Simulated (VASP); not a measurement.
# Cs3GaCl6 (I4/m) in VASP: a series of runs

Runs on Cs3GaCl6. Level: PBEsol. Tasks: single point.

All numbers are computed with VASP 6.6.1; they aren't measurements. Logs are shortened: lines on timing, memory, paths and dates and some standing lists are left out, and cuts for length are marked.

**1. The cell of the first run**

Symmetry: I4/m, No. 87, tetragonal system. Conventional cell: a = 7.823 Å, b = 7.823 Å, c = 11.064 Å, α = 90.00°, β = 90.00°, γ = 90.00°. Cs (site symmetry -4) has 12 Cl at 3.78 to 4.09 Å and 4 Ga at 4.79 Å and 4 Cs at 4.79 Å within 5.0 Å. Within 4.2 Å of Cs (site symmetry 4/m) lie 6 Cl at 3.17 to 3.18 Å. Within 3.1 Å of Ga (site symmetry 4/m) lie 6 Cl at 2.36 to 2.37 Å. Within 3.1 Å of Cl (site symmetry 4) lie 1 Ga at 2.36 Å. Within 3.1 Å of Cl (site symmetry m) lie 1 Ga at 2.37 Å.

**2. Single point, PBEsol**

Input file INCAR:

```
SYSTEM = Cs3GaCl6
ALGO     = Normal         ! electronic algorithm
EDIFF    = 1E-6           ! SCF threshold, eV
ENCUT    = 520            ! plane-wave cutoff, eV
GGA      = PS             ! functional
ISIF     = 2              ! what is computed and relaxed
ISMEAR   = 0              ! smearing method
LASPH    = .TRUE.         ! aspherical terms in the spheres
LCHARG   = .TRUE.         ! write CHGCAR
LELF     = .TRUE.         ! ELF
LREAL    = .FALSE.        ! projectors in reciprocal space
LVHAR    = .TRUE.       
LWAVE    = .FALSE.        ! write WAVECAR
NBANDS   = 52             ! bands
NELM     = 100            ! most SCF steps
PREC     = Accurate       ! precision mode
SIGMA    = 0.05           ! smearing width, eV
```

Input file KPOINTS:

```
k-points
0
G
  4 4 4
  0 0 0
```

Input file POSCAR:

```
Cs3GaCl6
1.0
    0.0000000000      5.5319423093      5.5319423093
    5.5319423093      0.0000000000      5.5319423093
    5.5319423093      5.5319423093      0.0000000000
Cs Ga Cl
3 1 6
Direct
    0.7499999581      0.7499999581      0.7499999581
    0.2499999860      0.2499999860      0.2499999860
    0.4999999720      0.4999999720      0.4999999720
    0.0000000000      0.0000000000      0.0000000000
    0.7863499395      0.2136500046      0.2136500046
    0.2325679532      0.1935402504      0.8064596936
    0.2136499142      0.7863500298      0.7863500298
    0.1935403408      0.7674320813      0.2325678628
    0.8064596936      0.2325679532      0.7674319909
    0.7674320813      0.8064596033      0.1935403408
```

Potentials or basis: VASP PAW PBE potentials, release 64 (Cs_sv, Ga_d, Cl).

The run is started by

```sh
$ cat potpaw_PBE.64/Cs_sv/POTCAR potpaw_PBE.64/Ga_d/POTCAR potpaw_PBE.64/Cl/POTCAR > POTCAR
$ mpirun -np 1 vasp_std > vasp.out
```

OUTCAR:

```text
SYSTEM = Cs3GaCl6
   EDIFF = 1E-6
   ENCUT = 520
   GGA = PS
   ISIF = 2
   ISMEAR = 0
   LASPH = .TRUE.
   LREAL = .FALSE.
   NELM = 100
   PREC = Accurate

 ion  position               nearest neighbor table
   1  0.750  0.750  0.750-
   2  0.250  0.250  0.250-
   3  0.500  0.500  0.500-
   4  0.000  0.000  0.000-   7 2.36   5 2.36   8 2.37   6 2.37  10 2.37   9 2.37
   5  0.786  0.214  0.214-   4 2.36
   6  0.233  0.194  0.806-   4 2.37
   7  0.214  0.786  0.786-   4 2.36
   8  0.194  0.767  0.233-   4 2.37
   9  0.806  0.233  0.767-   4 2.37
  10  0.767  0.806  0.194-   4 2.37

  LATTYP: Found a face centered cubic cell.
 ALAT       =    11.0638846186

  Lattice vectors:

 A1 = (   0.0000000000,   5.5319423093,   5.5319423093)
 A2 = (   5.5319423093,   0.0000000000,   5.5319423093)
 A3 = (   5.5319423093,   5.5319423093,   0.0000000000)

Analysis of symmetry for initial positions (statically):
=====================================================================
 Subroutine PRICEL returns:
 Original cell was already a primitive cell.

 Routine SETGRP: Setting up the symmetry group for a
 face centered cubic supercell.

 Subroutine GETGRP returns: Found  8 space group operations
 (whereof  8 operations were pure point group operations)
 out of a pool of 48 trial point group operations.

The static configuration has the point symmetry C_4h.

Analysis of symmetry for dynamics (positions and initial velocities):
=====================================================================
 Subroutine PRICEL returns:
 Original cell was already a primitive cell.

 Routine SETGRP: Setting up the symmetry group for a
 face centered cubic supercell.

 Subroutine GETGRP returns: Found  8 space group operations
 (whereof  8 operations were pure point group operations)
 out of a pool of 48 trial point group operations.

The dynamic configuration has the point symmetry C_4h.

 Subroutine INISYM returns: Found  8 space group operations
 (whereof  8 operations are pure point group operations),
 and found     1 'primitive' translations

----------------------------------------------------------------------------------------

                                     Primitive cell

  volume of cell :     338.5813

  direct lattice vectors                    reciprocal lattice vectors
     0.000000000  5.531942309  5.531942309    -0.090384167  0.090384167  0.090384167
     5.531942309  0.000000000  5.531942309     0.090384167 -0.090384167  0.090384167
     5.531942309  5.531942309  0.000000000     0.090384167  0.090384167 -0.090384167

  length of vectors
     7.823347840  7.823347840  7.823347840     0.156549970  0.156549970  0.156549970

  position of ions in fractional coordinates (direct lattice)
     0.749999958  0.749999958  0.749999958
     0.249999986  0.249999986  0.249999986
     0.499999972  0.499999972  0.499999972
     0.000000000  0.000000000  0.000000000
     0.786349939  0.213650005  0.213650005
     0.232567953  0.193540250  0.806459694
     0.213649914  0.786350030  0.786350030
     0.193540341  0.767432081  0.232567863
     0.806459694  0.232567953  0.767431991
     0.767432081  0.806459603  0.193540341

  ion indices of the primitive-cell ions
   primitive index   ion index
                 1           1
                 2           2
                 3           3
                 4           4
                 5           5
                 6           6
                 7           7
                 8           8
                 9           9
                10          10

----------------------------------------------------------------------------------------

 KPOINTS: k-points

Automatic generation of k-mesh.
 Grid dimensions read from file:
 generate k-points for:    4    4    4

 Generating k-lattice:

  Cartesian coordinates                     Fractional coordinates (reciprocal lattice)
    -0.022596042  0.022596042  0.022596042     0.250000000  0.000000000  0.000000000
     0.022596042 -0.022596042  0.022596042     0.000000000  0.250000000  0.000000000
     0.022596042  0.022596042 -0.022596042     0.000000000  0.000000000  0.250000000

  Length of vectors
     0.039137493  0.039137493  0.039137493

  Shift w.r.t. Gamma in fractional coordinates (k-lattice)
     0.000000000  0.000000000  0.000000000

 Subroutine IBZKPT returns following result:
 ===========================================

 Found     14 irreducible k-points:

 Following reciprocal coordinates:
            Coordinates               Weight
  0.000000  0.000000  0.000000      1.000000
  0.250000  0.000000  0.000000      8.000000
  0.500000  0.000000  0.000000      4.000000
  0.250000  0.250000  0.000000      4.000000
  0.000000  0.250000  0.250000      2.000000
  0.500000  0.250000  0.000000      8.000000
  0.000000  0.500000  0.250000      8.000000
  0.250000  0.250000 -0.250000      8.000000
 -0.250000  0.250000  0.000000      8.000000
  0.000000 -0.250000  0.250000      4.000000
  0.500000  0.500000  0.000000      2.000000
  0.000000  0.500000  0.500000      1.000000
 -0.250000  0.500000  0.250000      4.000000
  0.500000  0.250000 -0.250000      2.000000
   k-points           NKPTS =     14   k-points in BZ     NKDIM =     14   number of bands    NBANDS=     52
   number of dos      NEDOS =    301   number of ions     NIONS =     10
   total plane-waves  NPLWV = 216000
   dimension x,y,z NGX =    60 NGY =   60 NGZ =   60
   dimension x,y,z NGXF=   120 NGYF=  120 NGZF=  120
   ions per type =               3   1   6
   NGX,Y,Z   is equivalent  to a cutoff of  12.75, 12.75, 12.75 a.u.
   NGXF,Y,Z  is equivalent  to a cutoff of  25.50, 25.50, 25.50 a.u.
 SYSTEM =  Cs3GaCl6
   PREC   = accura    normal or accurate (medium, high low for compatibility)
   ISTART =      0    job   : 0-new  1-cont  2-samecut
   ICHARG =      2    charge: 1-file 2-atom 10-const
   ISPIN  =      1    spin polarized calculation?
   LNONCOLLINEAR =      F non collinear calculations
   LSORBIT =      F    spin-orbit coupling
   LASPH  =      T    aspherical Exc in radial PAW
   ENCUT  =  520.0 eV  38.22 Ry    6.18 a.u.  14.55 14.55 14.55*2*pi/ulx,y,z
   NELM   =    100;   NELMIN=  2; NELMDL= -5     # of ELM steps
   EDIFF  = 0.1E-05   stopping-criterion for ELM
   LREAL  =      F    real-space projection
   EDIFFG = 0.1E-04   stopping-criterion for IOM
   NSW    =      0    number of steps for IOM
   IBRION =     -1    ionic relax: 0-MD 1-quasi-New 2-CG
   NFREE  =      0    steps in history (QN), initial steepest desc. (CG)
   ISIF   =      2    stress and relaxation
   ISYM   =      2    0-nonsym 1-usesym 2-fastsym
   POTIM  = 0.5000    time-step for ionic-motion
   TEBEG  =    0.0;   TEEND  =   0.0 temperature during run
   PSTRESS=    0.0 pullay stress
   NELECT =      82.0000    total number of electrons
   NUPDOWN=      -1.0000    fix difference up-down
   EMIN   =  10.00;   EMAX   =-10.00  energy-range for DOS
   EFERMI =   0.00;   METHOD = LEGACY
   ISMEAR =     0;   SIGMA  =   0.05  broadening in eV -4-tet -1-fermi 0-gaus
   EFERMI_NEDOS =   21; number of points for ismear=-14 and -15
   IALGO  =     38    algorithm
   IMIX   =      4    mixing-type and parameters
     AMIX     =   0.40;   BMIX     =  1.00
     AMIX_MAG =   1.60;   BMIX_MAG =  1.00
  volume/ion in A,a.u.               =      33.86       228.49
  Fermi-wavevector in a.u.,A,eV,Ry     =   1.020450  1.928371 14.167999  1.041319
  Thomas-Fermi vector in A             =   2.154020
   LORBIT       =      0    0 simple, 1 ext, 2 COOP (PROOUT), +10 PAW based schemes
   GGA     = PS    functional components
   LHFCALC =     F    Hartree Fock is set to
   AEXX    =    0.0000 exact exchange contribution
   IVDW    =     0    specifies the selected vdW correction
   LEPSILON=     F    determine dielectric tensor
   LRPA    =     F    only Hartree local field effects (RPA)
 non-spin polarized calculation
 Gauss-broadening in eV      SIGMA  =   0.05
  energy-cutoff  :      520.00
  volume of cell :      338.58
 maximum number of plane-waves:      9185
 NGX is ok and might be reduce to    60
   NGX = 29   NGY = 29   NGZ = 29

 number of electron      82.0000006 magnetization

 Free energy of the ion-electron system (eV)
  ---------------------------------------------------
  ext. energy  EPLUGINS =         0.00000000
  ---------------------------------------------------
  free energy    TOTEN  =       -34.61651466 eV

  energy without entropy =      -34.61651466  energy(sigma->0) =      -34.61651466

 E-fermi :  -0.3962     XC(G=0):  -8.0063

 val. band max:       -0.6206884408   @ k =   0.0000   0.0000   0.0000
 cond. band min:       3.1206733070   @ k =   0.0000   0.0000   0.0000
 fundamental gap:      3.7413617478
 Fermi energy:        -0.3962177705

 k-point     1 :       0.0000    0.0000    0.0000
  band No.  band energies     occupation
      1     -20.0709      2.00000
      2     -20.0628      2.00000
      3     -19.6218      2.00000
      4     -14.2347      2.00000
      5     -14.2289      2.00000
      6     -14.1774      2.00000
[... 44 lines left out ...]
     51       6.0970      0.00000
     52       6.4321      0.00000

 k-point     2 :       0.2500    0.0000    0.0000
  band No.  band energies     occupation
      1     -20.0693      2.00000
      2     -20.0636      2.00000
      3     -19.6221      2.00000
      4     -14.2384      2.00000
      5     -14.2321      2.00000
      6     -14.1925      2.00000
[... 44 lines left out ...]
     51       6.3878      0.00000
     52       6.9793      0.00000

 k-point     3 :       0.5000    0.0000    0.0000
  band No.  band energies     occupation
      1     -20.0662      2.00000
      2     -20.0660      2.00000
      3     -19.6224      2.00000
      4     -14.2422      2.00000
      5     -14.2352      2.00000
      6     -14.2071      2.00000
[... 44 lines left out ...]
     51       6.6487      0.00000
     52       7.1432      0.00000
[... 496 lines left out ...]
 k-point    13 :      -0.2500    0.5000    0.2500
  band No.  band energies     occupation
      1     -20.0660      2.00000
      2     -20.0658      2.00000
      3     -19.6226      2.00000
      4     -14.2354      2.00000
      5     -14.2311      2.00000
      6     -14.1954      2.00000
[... 44 lines left out ...]
     51       6.8570      0.00000
     52       7.3774      0.00000

 k-point    14 :       0.5000    0.2500   -0.2500
  band No.  band energies     occupation
      1     -20.0659      2.00000
      2     -20.0659      2.00000
      3     -19.6226      2.00000
      4     -14.2421      2.00000
      5     -14.2274      2.00000
      6     -14.1927      2.00000
[... 44 lines left out ...]
     51       6.8316      0.00000
     52       7.2763      0.00000

------------------------ aborting loop because EDIFF is reached ----------------------------------------

  FORCE on cell =-STRESS in cart. coord.  units (eV):
  Direction    XX          YY          ZZ          XY          YZ          ZX
  --------------------------------------------------------------------------------------
  -------------------------------------------------------------------------------------
  Total        0.0627343     -0.1250422     -0.1250422      0.0000000      0.0000002     -0.0000000
  in kB        0.2968606     -0.5917034     -0.5917034      0.0000000      0.0000010     -0.0000000
  external PRESSURE =      -0.2955154 kB  Pullay stress =       0.0000000 kB

 VOLUME and BASIS-vectors are now :
 -----------------------------------------------------------------------------
  energy-cutoff  :      520.00
  volume of cell :      338.58
      direct lattice vectors                 reciprocal lattice vectors
     0.000000000  5.531942309  5.531942309    -0.090384167  0.090384167  0.090384167
     5.531942309  0.000000000  5.531942309     0.090384167 -0.090384167  0.090384167
     5.531942309  5.531942309  0.000000000     0.090384167  0.090384167 -0.090384167

 POSITION                                       TOTAL-FORCE (eV/Angst)
 -----------------------------------------------------------------------------------
      8.29791      8.29791      8.29791        -0.000000      0.000000      0.000000
      2.76597      2.76597      2.76597        -0.000000      0.000000      0.000000
      5.53194      5.53194      5.53194        -0.000000      0.000000      0.000000
      0.00000      0.00000      0.00000        -0.000000      0.000000      0.000000
      2.36380      5.53194      5.53194        -0.019246      0.000000      0.000000
      5.53194      5.74784      2.35721        -0.000000      0.046619     -0.010213
      8.70009      5.53194      5.53194         0.019246      0.000000      0.000000
      5.53194      2.35721      5.31604        -0.000000     -0.010213     -0.046619
      5.53194      8.70668      5.74784        -0.000000      0.010213      0.046619
      5.53194      5.31604      8.70668        -0.000000     -0.046619      0.010213
 -----------------------------------------------------------------------------------
    total drift:                                0.001596      0.001187      0.001246

  FREE ENERGIE OF THE ION-ELECTRON SYSTEM (eV)
  ---------------------------------------------------
  free  energy   TOTEN  =       -34.6165146633 eV

  energy  without entropy=      -34.6165146633  energy(sigma->0) =      -34.61651466
```

Run time: 3.9 min. Hardware: 1 thread of Intel Xeon Platinum 8488C (Sapphire Rapids), shared host; peak memory 0.6 GiB.

Results:

```yaml
Free_energy: -34.6165 eV
Pressure: 0.0 GPa
Largest_force: 0.048 eV/Å
Band_gap_on_the_k_mesh: 3.74 eV, direct
```

Forces in eV/Å, atoms in the order of the input:
```
Cs   0.000  0.000  0.000
Cs   0.000  0.000  0.000
Cs   0.000  0.000  0.000
Ga   0.000  0.000  0.000
Cl  -0.019  0.000  0.000
Cl   0.000  0.047 -0.010
Cl   0.019  0.000  0.000
Cl   0.000 -0.010 -0.047
Cl   0.000  0.010  0.047
Cl   0.000 -0.047  0.010
```

Stress tensor (GPa, compression positive):
```
 0.03  0.00  0.00
 0.00 -0.06  0.00
 0.00  0.00 -0.06
```

Caveat: the PAW data sets were made with another functional, which shifts forces and pressure a little; spin-orbit coupling is left out, which moves the levels of the heavy elements.

**3. Single point, PBEsol**

Input file INCAR:

```
PREC = Accurate
ENCUT = 520
EDIFF = 1E-6
ISMEAR = 0
SIGMA = 0.05
LREAL = F
LASPH = T
NELM = 100
ALGO = Normal
ISIF = 2
LWAVE = F
LCHARG = F
GGA = PS
NBANDS = 52
```

Input file KPOINTS:

```
Automatic mesh
0
Gamma
  4 4 4
```

Input file POSCAR:

```
Cs3GaCl6
1.0
    0.0000000000      5.5319423093      5.5319423093
    5.5319423093      0.0000000000      5.5319423093
    5.5319423093      5.5319423093      0.0000000000
Cs Ga Cl
3 1 6
Direct
    0.7499999581      0.7499999581      0.7499999581
    0.2499999860      0.2499999860      0.2499999860
    0.4999999720      0.4999999720      0.4999999720
    0.0000000000      0.0000000000      0.0000000000
    0.7868014084      0.2131985357      0.2131985357
    0.2501476738      0.1722518867      0.8277480574
    0.2131984453      0.7868014988      0.7868014988
    0.1722518867      0.7498522703      0.2501476738
    0.8277480574      0.2501476738      0.7498522703
    0.7498522703      0.8277480574      0.1722518867
```

Potentials or basis: VASP PAW PBE potentials, release 64 (Cs_sv, Ga_d, Cl).

The run is started by

```sh
$ cat potpaw_PBE.64/Cs_sv/POTCAR potpaw_PBE.64/Ga_d/POTCAR potpaw_PBE.64/Cl/POTCAR > POTCAR
$ mpirun -np 1 vasp_std > vasp.out
```

It took 8 min on 1 thread of Intel Xeon Platinum 8375C at 2.90GHz (Ice Lake), shared host; peak memory 0.57 GiB.

Results (log left out):

- Free energy: -34.6646 eV
- Pressure: -0.1 GPa
- Largest force: 0.055 eV/Å
- Band gap on the k mesh: 3.74 eV, indirect (least direct gap 3.75 eV)

Forces on the atoms (eV/Å):
```
Cs   0.000  0.000  0.000
Cs   0.000  0.000  0.000
Cs   0.000  0.000  0.000
Ga   0.000  0.000  0.000
Cl  -0.017  0.000  0.000
Cl   0.000  0.054 -0.012
Cl   0.017  0.000  0.000
Cl   0.000 -0.012 -0.054
Cl   0.000  0.012  0.054
Cl   0.000 -0.054  0.012
```

Stress tensor (GPa, compression positive):
```
 0.18  0.00  0.00
 0.00 -0.21  0.00
 0.00  0.00 -0.21
```

Levels at points of the mesh, in eV from the valence-band top:
```
           k point  band 38  band 39  band 40  band 41  band 42  band 43  band 44  band 45
(0.00, 0.00, 0.00)    -0.39    -0.08    -0.01    -0.01     3.74     5.34     6.11     6.44
(0.50, 0.00, 0.00)    -0.44    -0.12    -0.09    -0.03     4.43     6.14     6.38     6.55
(0.50, 0.50, 0.00)    -0.46    -0.27    -0.20     0.00     3.86     6.38     6.54     6.84
(0.00, 0.50, 0.50)    -0.43    -0.28    -0.28    -0.01     3.93     6.41     6.61     6.81
```

Caveat: the PAW data sets were made with another functional, which shifts forces and pressure a little; spin-orbit coupling is left out, which moves the levels of the heavy elements.

**4. Single point, PBEsol**

Input file INCAR:

```
SYSTEM = Cs3GaCl6
PREC = Accurate
ENCUT = 520
EDIFF = 1E-7
ISMEAR = 0
SIGMA = 0.05
LREAL = .FALSE.
LASPH = .TRUE.
NELM = 100
ALGO = Normal
ISIF = 2
LWAVE = .FALSE.
LCHARG = .FALSE.
GGA = PS
NBANDS = 52
```

Input file KPOINTS:

```
Automatic mesh
0
G
  4 4 4
  0 0 0
```

Input file POSCAR:

```
Cs3GaCl6
1.0
    0.0000000000      5.5319423093      5.5319423093
    5.5319423093      0.0000000000      5.5319423093
    5.5319423093      5.5319423093      0.0000000000
Cs Ga Cl
3 1 6
Direct
    0.7499999581      0.7499999581      0.7499999581
    0.2499999860      0.2499999860      0.2499999860
    0.4999999720      0.4999999720      0.4999999720
    0.0000000000      0.0000000000      0.0000000000
    0.7872883983      0.2127115458      0.2127115458
    0.2658677401      0.1495514511      0.8504484929
    0.2127114554      0.7872884887      0.7872884887
    0.1495514511      0.7341322040      0.2658677401
    0.8504485833      0.2658676497      0.7341322944
    0.7341322944      0.8504485833      0.1495513608
```

The run is started by

```sh
$ cat potpaw_PBE.64/Cs_sv/POTCAR potpaw_PBE.64/Ga_d/POTCAR potpaw_PBE.64/Cl/POTCAR > POTCAR
$ mpirun -np 1 vasp_std > vasp.out
```

Wall time 9.3 min (1 thread of Intel Xeon Platinum 8375C at 2.90GHz (Ice Lake), shared host); peak memory 0.61 GiB.

Results (log left out):

| Property | Result |
| --- | --- |
| Free energy | -34.6936 eV |
| Pressure | -0.1 GPa |
| Largest force | 0.008 eV/Å |
| Band gap on the k mesh | 3.69 eV, indirect (least direct gap 3.76 eV) |

Forces on the atoms (eV/Å):
```
Cs   0.000  0.000  0.000
Cs   0.000  0.000  0.000
Cs   0.000  0.000  0.000
Ga   0.000  0.000  0.000
Cl  -0.008  0.000  0.000
Cl   0.000  0.001 -0.004
Cl   0.008  0.000  0.000
Cl   0.000 -0.004 -0.001
Cl   0.000  0.004  0.001
Cl   0.000 -0.001  0.004
```

Stress tensor (GPa, compression positive):
```
 0.51  0.00  0.00
 0.00 -0.39  0.00
 0.00  0.00 -0.39
```

Levels at points of the mesh, in eV from the valence-band top:
```
           k point  band 38  band 39  band 40  band 41  band 42  band 43  band 44  band 45
(0.00, 0.00, 0.00)    -0.38    -0.20    -0.07    -0.07     3.69     5.37     6.12     6.48
(0.50, 0.00, 0.00)    -0.47    -0.15    -0.13     0.00     4.31     6.10     6.40     6.46
(0.50, 0.50, 0.00)    -0.48    -0.26    -0.12    -0.04     3.78     6.34     6.61     6.70
(0.00, 0.50, 0.50)    -0.40    -0.29    -0.29    -0.07     3.91     6.34     6.63     6.80
```

Caveat: the PAW data sets were made with another functional, which shifts forces and pressure a little; spin-orbit coupling is left out, which moves the levels of the heavy elements. A k mesh can miss the band edges.
